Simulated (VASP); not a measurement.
# LaAg (Pm-3m) in VASP: a series of runs

The runs below take LaAg through electric field gradients, with PBEsol.

Program: VASP 6.6.1. These are calculated values, not measurements. Logs are shortened: lines on timing, memory, paths and dates and some standing lists are left out, and cuts for length are marked.

## Step 1: The cell of the first run

It takes space group Pm-3m (No. 221, cubic). The conventional cell has a = 3.683 Å, b = 3.683 Å, c = 3.683 Å, α = 90.00°, β = 90.00°, γ = 90.00°. Within 4.2 Å of La (site symmetry m-3m) lie 8 Ag at 3.19 Å and 6 La at 3.68 Å. Ag (site symmetry m-3m) has 8 La at 3.19 Å and 6 Ag at 3.68 Å within 4.2 Å.

## Step 2: Electric field gradients, PBEsol (24.98 Å³/atom)

The input, INCAR:

```
PREC     = Accurate       # precision mode
ENCUT    = 520            # plane-wave cutoff, eV
EDIFF    = 1E-8           # SCF threshold, eV
ISMEAR   = -1             # smearing method
SIGMA    = 0.08           # smearing width, eV
LREAL    = False          # projectors in reciprocal space
LASPH    = True           # aspherical terms in the spheres
NELM     = 60             # most SCF steps
ALGO     = Normal         # electronic algorithm
ISIF     = 2              # what is computed and relaxed
LWAVE    = False          # write WAVECAR
LCHARG   = False          # write CHGCAR
GGA      = PS             # functional
LEFG     = True         
NBANDS   = 18             # bands
```

The input, KPOINTS:

```
regular mesh
0
Gamma
  9 9 9
```

The input, POSCAR:

```
LaAg
1.0
    3.6832437688      0.0000000000      0.0000000000
    0.0000000000      3.6832437688      0.0000000000
    0.0000000000      0.0000000000      3.6832437688
La Ag
1 1
Direct
    0.5000000000      0.5000000000      0.5000000000
    0.0000000000      0.0000000000      0.0000000000
```

Potentials or basis: VASP PAW PBE potentials, release 64 (La, Ag).

Command:

```
$ cat potpaw_PBE.64/La/POTCAR potpaw_PBE.64/Ag/POTCAR > POTCAR
$ mpirun -np 1 vasp_std > vasp.out
```

OUTCAR:

```text
PREC = Accurate
   ENCUT = 520
   EDIFF = 1E-8
   ISMEAR = -1
   LREAL = False
   LASPH = True
   NELM = 60
   ISIF = 2
   GGA = PS

 ion  position               nearest neighbor table
   1  0.500  0.500  0.500-   2 3.19   2 3.19   2 3.19   2 3.19   2 3.19   2 3.19   2 3.19   2 3.19

   2  0.000  0.000  0.000-   1 3.19   1 3.19   1 3.19   1 3.19   1 3.19   1 3.19   1 3.19   1 3.19

  LATTYP: Found a simple cubic cell.
 ALAT       =     3.6832437688

  Lattice vectors:

 A1 = (   3.6832437688,   0.0000000000,   0.0000000000)
 A2 = (   0.0000000000,   3.6832437688,   0.0000000000)
 A3 = (   0.0000000000,   0.0000000000,   3.6832437688)

Analysis of symmetry for initial positions (statically):
=====================================================================
 Subroutine PRICEL returns:
 Original cell was already a primitive cell.

 Routine SETGRP: Setting up the symmetry group for a
 simple cubic supercell.

 Subroutine GETGRP returns: Found 48 space group operations
 (whereof 48 operations were pure point group operations)
 out of a pool of 48 trial point group operations.

The static configuration has the point symmetry O_h .

Analysis of symmetry for dynamics (positions and initial velocities):
=====================================================================
 Subroutine PRICEL returns:
 Original cell was already a primitive cell.

 Routine SETGRP: Setting up the symmetry group for a
 simple cubic supercell.

 Subroutine GETGRP returns: Found 48 space group operations
 (whereof 48 operations were pure point group operations)
 out of a pool of 48 trial point group operations.

The dynamic configuration has the point symmetry O_h .

 Subroutine INISYM returns: Found 48 space group operations
 (whereof 48 operations are pure point group operations),
 and found     1 'primitive' translations

----------------------------------------------------------------------------------------

                                     Primitive cell

  volume of cell :      49.9679

  direct lattice vectors                    reciprocal lattice vectors
[... 122 lines left out ...]
 NGX is ok and might be reduce to    28
   NGX = 13   NGY = 13   NGZ = 13

 number of electron      22.0000008 magnetization

 Free energy of the ion-electron system (eV)
  ---------------------------------------------------
  ext. energy  EPLUGINS =         0.00000000
  ---------------------------------------------------
  free energy    TOTEN  =        -9.09796266 eV

  energy without entropy =       -9.05891811  energy(sigma->0) =       -9.07844039

 E-fermi :   8.9492     XC(G=0): -10.9539

 val. band max:        8.9329292339   @ k =   0.4444   0.2222   0.2222
 cond. band min:       8.9785764427   @ k =   0.4444   0.1111   0.0000
 fundamental gap:      0.0456472088
 Fermi energy:         8.9491599166

 k-point     1 :       0.0000    0.0000    0.0000
  band No.  band energies     occupation
      1     -23.9117      2.00000
      2      -7.2127      2.00000
      3      -7.2127      2.00000
      4      -7.2127      2.00000
      5       3.3585      2.00000
      6       3.3585      2.00000
[... 481 lines left out ...]
      5       3.6462      2.00000
      6       3.6804      2.00000
[... 10 lines left out ...]
     17      11.1652      0.00000
     18      11.2621      0.00000

 [... further k-points ...]

------------------------ aborting loop because EDIFF is reached ----------------------------------------

  FORCE on cell =-STRESS in cart. coord.  units (eV):
  Direction    XX          YY          ZZ          XY          YZ          ZX
  --------------------------------------------------------------------------------------
  -------------------------------------------------------------------------------------
  Total        1.1396456      1.1396456      1.1396456      0.0000000      0.0000000     -0.0000000
  in kB       36.5417232     36.5417232     36.5417232      0.0000000      0.0000000     -0.0000000
  external PRESSURE =      36.5417232 kB  Pullay stress =       0.0000000 kB

 VOLUME and BASIS-vectors are now :
 -----------------------------------------------------------------------------
  energy-cutoff  :      520.00
  volume of cell :       49.97
      direct lattice vectors                 reciprocal lattice vectors
     3.683243769  0.000000000  0.000000000     0.271499815  0.000000000  0.000000000
     0.000000000  3.683243769  0.000000000     0.000000000  0.271499815  0.000000000
     0.000000000  0.000000000  3.683243769     0.000000000  0.000000000  0.271499815

 POSITION                                       TOTAL-FORCE (eV/Angst)
 -----------------------------------------------------------------------------------
      1.84162      1.84162      1.84162         0.000000      0.000000      0.000000
      0.00000      0.00000      0.00000         0.000000      0.000000      0.000000
 -----------------------------------------------------------------------------------
    total drift:                               -0.000000      0.000000      0.000000

  FREE ENERGIE OF THE ION-ELECTRON SYSTEM (eV)
  ---------------------------------------------------
  free  energy   TOTEN  =        -9.0979626571 eV

  energy  without entropy=       -9.0589181131  energy(sigma->0) =       -9.07844039

 Electric field gradients (V/A^2)
---------------------------------------------------------------------
 ion       V_xx      V_yy      V_zz      V_xy      V_xz      V_yz
---------------------------------------------------------------------
   1      -0.000     0.000    -0.000    -0.000    -0.000    -0.000
   2       0.000     0.000    -0.000     0.000    -0.000     0.000
---------------------------------------------------------------------

 Electric field gradients after diagonalization (V/A^2)
 (convention: |V_zz| > |V_xx| > |V_yy|)
----------------------------------------------------------------------
 ion       V_xx      V_yy      V_zz     asymmetry (V_yy - V_xx)/ V_zz
----------------------------------------------------------------------
   1       0.000    -0.000    -0.000       0.044
   2       0.000    -0.000     0.000      -0.680
----------------------------------------------------------------------

           NMR quadrupolar parameters

 Cq : quadrupolar parameter    Cq=e*Q*V_zz/h
 eta: asymmetry parameters     (V_yy - V_xx)/ V_zz
 Q  : nuclear electric quadrupole moment in mb (millibarn)
----------------------------------------------------------------------
 ion       Cq(MHz)       eta       Q (mb)
----------------------------------------------------------------------
   1      -0.000       0.044       1.000
   2       0.000      -0.680       1.000
----------------------------------------------------------------------
```

OSZICAR:

```text
N       E                     dE             d eps       ncg     rms          rms(c)
DAV:   1     0.172285430569E+03    0.17229E+03   -0.91332E+03  1340   0.180E+03
DAV:   2     0.122254404831E+02   -0.16006E+03   -0.14900E+03  1504   0.252E+02
DAV:   3    -0.878181177870E+01   -0.21007E+02   -0.19757E+02  1832   0.120E+02
DAV:   4    -0.102277170662E+02   -0.14459E+01   -0.13931E+01  2326   0.268E+01
DAV:   5    -0.102595947287E+02   -0.31878E-01   -0.31829E-01  1752   0.342E+00    0.758E+00
DAV:   6    -0.931833145177E+01    0.94126E+00   -0.13121E+01  2076   0.286E+01    0.485E+00
DAV:   7    -0.912466507124E+01    0.19367E+00   -0.12495E+00  1974   0.903E+00    0.151E+00
DAV:   8    -0.910409193668E+01    0.20573E-01   -0.18204E-01  2204   0.294E+00    0.600E-01
DAV:   9    -0.909821535825E+01    0.58766E-02   -0.21690E-02  1924   0.120E+00    0.145E-01
DAV:  10    -0.909794582512E+01    0.26953E-03   -0.17348E-03  2284   0.348E-01    0.212E-02
DAV:  11    -0.909795593218E+01   -0.10107E-04   -0.82751E-05  2176   0.592E-02    0.158E-02
DAV:  12    -0.909796301355E+01   -0.70814E-05   -0.38109E-05  1992   0.484E-02    0.102E-02
DAV:  13    -0.909796245576E+01    0.55779E-06   -0.97823E-06  2246   0.252E-02    0.341E-03
DAV:  14    -0.909796277168E+01   -0.31592E-06   -0.30680E-06  2096   0.113E-02    0.260E-03
DAV:  15    -0.909796265231E+01    0.11937E-06   -0.75359E-07  1888   0.636E-03    0.640E-04
DAV:  16    -0.909796265714E+01   -0.48294E-08   -0.67228E-08  2080   0.171E-03
   1 F= -.90979627E+01 E0= -.90784404E+01  d E =-.390445E-01
```

stdout:

```text
POSCAR found type information on POSCAR LaAg
 POSCAR found :  2 types and       2 ions
 scaLAPACK will be used
 -----------------------------------------------------------------------------
|                                                                             |
|                                                                             |
|     You enforced a specific xc type in the INCAR file but a different       |
|     I HOPE YOU KNOW WHAT YOU ARE DOING!                                     |
|                                                                             |
 -----------------------------------------------------------------------------

 LDA part: xc-table for (Slater+PW92), standard interpolation
 POSCAR, INCAR and KPOINTS ok, starting setup
 FFT: planning ... GRIDC
 FFT: planning ... GRID_SOFT
 FFT: planning ... GRID
 WAVECAR not read
 entering main loop
ion   1

ion   2
```

Run time: 26 s. Hardware: 1 thread of Intel Xeon Platinum 8375C at 2.90GHz (Ice Lake), shared host; peak memory 0.19 GiB.

What came out:

```yaml
Free_energy: -9.0980 eV
Pressure: 3.7 GPa
Band_gap_on_the_k_mesh: zero (bands 11 and 12 overlap by 2.39 eV)
Largest_electric_field_gradient_by_atom: zero within the noise of the run
```

Caveat: the cell stands under pressure; the PAW data sets were made with another functional, which shifts forces and pressure a little; spin-orbit coupling is left out, which moves the levels of the heavy elements.

## Step 3: Electric field gradients, PBEsol (25.52 Å³/atom)

This run uses another cell than the first one, of 25.52 Å³/atom.

The input, INCAR:

```
PREC = Accurate ; ENCUT = 520
EDIFF = 1E-8 ; ISMEAR = -1
SIGMA = 0.08 ; LREAL = False
LASPH = True ; NELM = 100
ALGO = Normal ; ISIF = 2
LWAVE = False ; LCHARG = False
GGA = PS ; LEFG = True
NBANDS = 18
```

The input, KPOINTS:

```
Automatic mesh
0
Gamma
  9 9 9
```

The input, POSCAR:

```
LaAg
1.0
    3.7091829598      0.0000000000      0.0000000000
    0.0000000000      3.7091829598      0.0000000000
    0.0000000000      0.0000000000      3.7091829598
La Ag
1 1
Direct
    0.5000000000      0.5000000000      0.5000000000
    0.0000000000      0.0000000000      0.0000000000
```

Potentials or basis: VASP PAW PBE potentials, release 64 (La, Ag).

Command:

```
$ cat potpaw_PBE.64/La/POTCAR potpaw_PBE.64/Ag/POTCAR > POTCAR
$ mpirun -np 1 vasp_std > vasp.out
```

OUTCAR:

```text
PREC = Accurate
   ENCUT = 520
   EDIFF = 1E-8
   ISMEAR = -1
   LREAL = False
   LASPH = True
   NELM = 100
   ISIF = 2
   GGA = PS

 ion  position               nearest neighbor table
   1  0.500  0.500  0.500-   2 3.21   2 3.21   2 3.21   2 3.21   2 3.21   2 3.21   2 3.21   2 3.21

   2  0.000  0.000  0.000-   1 3.21   1 3.21   1 3.21   1 3.21   1 3.21   1 3.21   1 3.21   1 3.21

  LATTYP: Found a simple cubic cell.
 ALAT       =     3.7091829598

  Lattice vectors:

 A1 = (   3.7091829598,   0.0000000000,   0.0000000000)
 A2 = (   0.0000000000,   3.7091829598,   0.0000000000)
 A3 = (   0.0000000000,   0.0000000000,   3.7091829598)

Analysis of symmetry for initial positions (statically):
=====================================================================
 Subroutine PRICEL returns:
 Original cell was already a primitive cell.

[... 694 lines left out ...]
  energy-cutoff  :      520.00
  volume of cell :       51.03
      direct lattice vectors                 reciprocal lattice vectors
     3.709182960  0.000000000  0.000000000     0.269601152  0.000000000  0.000000000
     0.000000000  3.709182960  0.000000000     0.000000000  0.269601152  0.000000000
     0.000000000  0.000000000  3.709182960     0.000000000  0.000000000  0.269601152

 POSITION                                       TOTAL-FORCE (eV/Angst)
 -----------------------------------------------------------------------------------
      1.85459      1.85459      1.85459         0.000000      0.000000      0.000000
      0.00000      0.00000      0.00000         0.000000      0.000000      0.000000
 -----------------------------------------------------------------------------------
    total drift:                               -0.000000      0.000000      0.000000

  FREE ENERGIE OF THE ION-ELECTRON SYSTEM (eV)
  ---------------------------------------------------
  free  energy   TOTEN  =        -9.1174763640 eV

  energy  without entropy=       -9.0789230508  energy(sigma->0) =       -9.09819971

 Electric field gradients (V/A^2)
---------------------------------------------------------------------
 ion       V_xx      V_yy      V_zz      V_xy      V_xz      V_yz
---------------------------------------------------------------------
   1      -0.000    -0.000     0.000     0.000     0.000     0.000
   2       0.000    -0.000     0.000     0.000     0.000     0.000
---------------------------------------------------------------------

 Electric field gradients after diagonalization (V/A^2)
 (convention: |V_zz| > |V_xx| > |V_yy|)
----------------------------------------------------------------------
 ion       V_xx      V_yy      V_zz     asymmetry (V_yy - V_xx)/ V_zz
----------------------------------------------------------------------
   1      -0.000    -0.000     0.000       0.046
   2       0.000    -0.000     0.000      -1.148
----------------------------------------------------------------------

           NMR quadrupolar parameters

 Cq : quadrupolar parameter    Cq=e*Q*V_zz/h
 eta: asymmetry parameters     (V_yy - V_xx)/ V_zz
 Q  : nuclear electric quadrupole moment in mb (millibarn)
----------------------------------------------------------------------
 ion       Cq(MHz)       eta       Q (mb)
----------------------------------------------------------------------
   1       0.000       0.046       1.000
   2       0.000      -1.148       1.000
----------------------------------------------------------------------
```

stdout:

```text
POSCAR found type information on POSCAR LaAg
 POSCAR found :  2 types and       2 ions
 scaLAPACK will be used
 -----------------------------------------------------------------------------
|                                                                             |
|                                                                             |
|     You enforced a specific xc type in the INCAR file but a different       |
|     I HOPE YOU KNOW WHAT YOU ARE DOING!                                     |
|                                                                             |
 -----------------------------------------------------------------------------

 LDA part: xc-table for (Slater+PW92), standard interpolation
 POSCAR, INCAR and KPOINTS ok, starting setup
 FFT: planning ... GRIDC
 FFT: planning ... GRID_SOFT
 FFT: planning ... GRID
 WAVECAR not read
 entering main loop
ion   1

ion   2
```

Run time: 26 s. Hardware: 1 thread of Intel Xeon Platinum 8375C at 2.90GHz (Ice Lake), shared host; peak memory 0.19 GiB.

Results:

- Free energy: -9.1175 eV
- Pressure: 2.2 GPa
- Band gap on the k mesh: zero (bands 11 and 12 overlap by 2.31 eV)
- Largest electric field gradient by atom: zero within the noise of the run

Caveat: the PAW data sets were made with another functional, which shifts forces and pressure a little; spin-orbit coupling is left out, which moves the levels of the heavy elements.

[end of part 1 of 2]
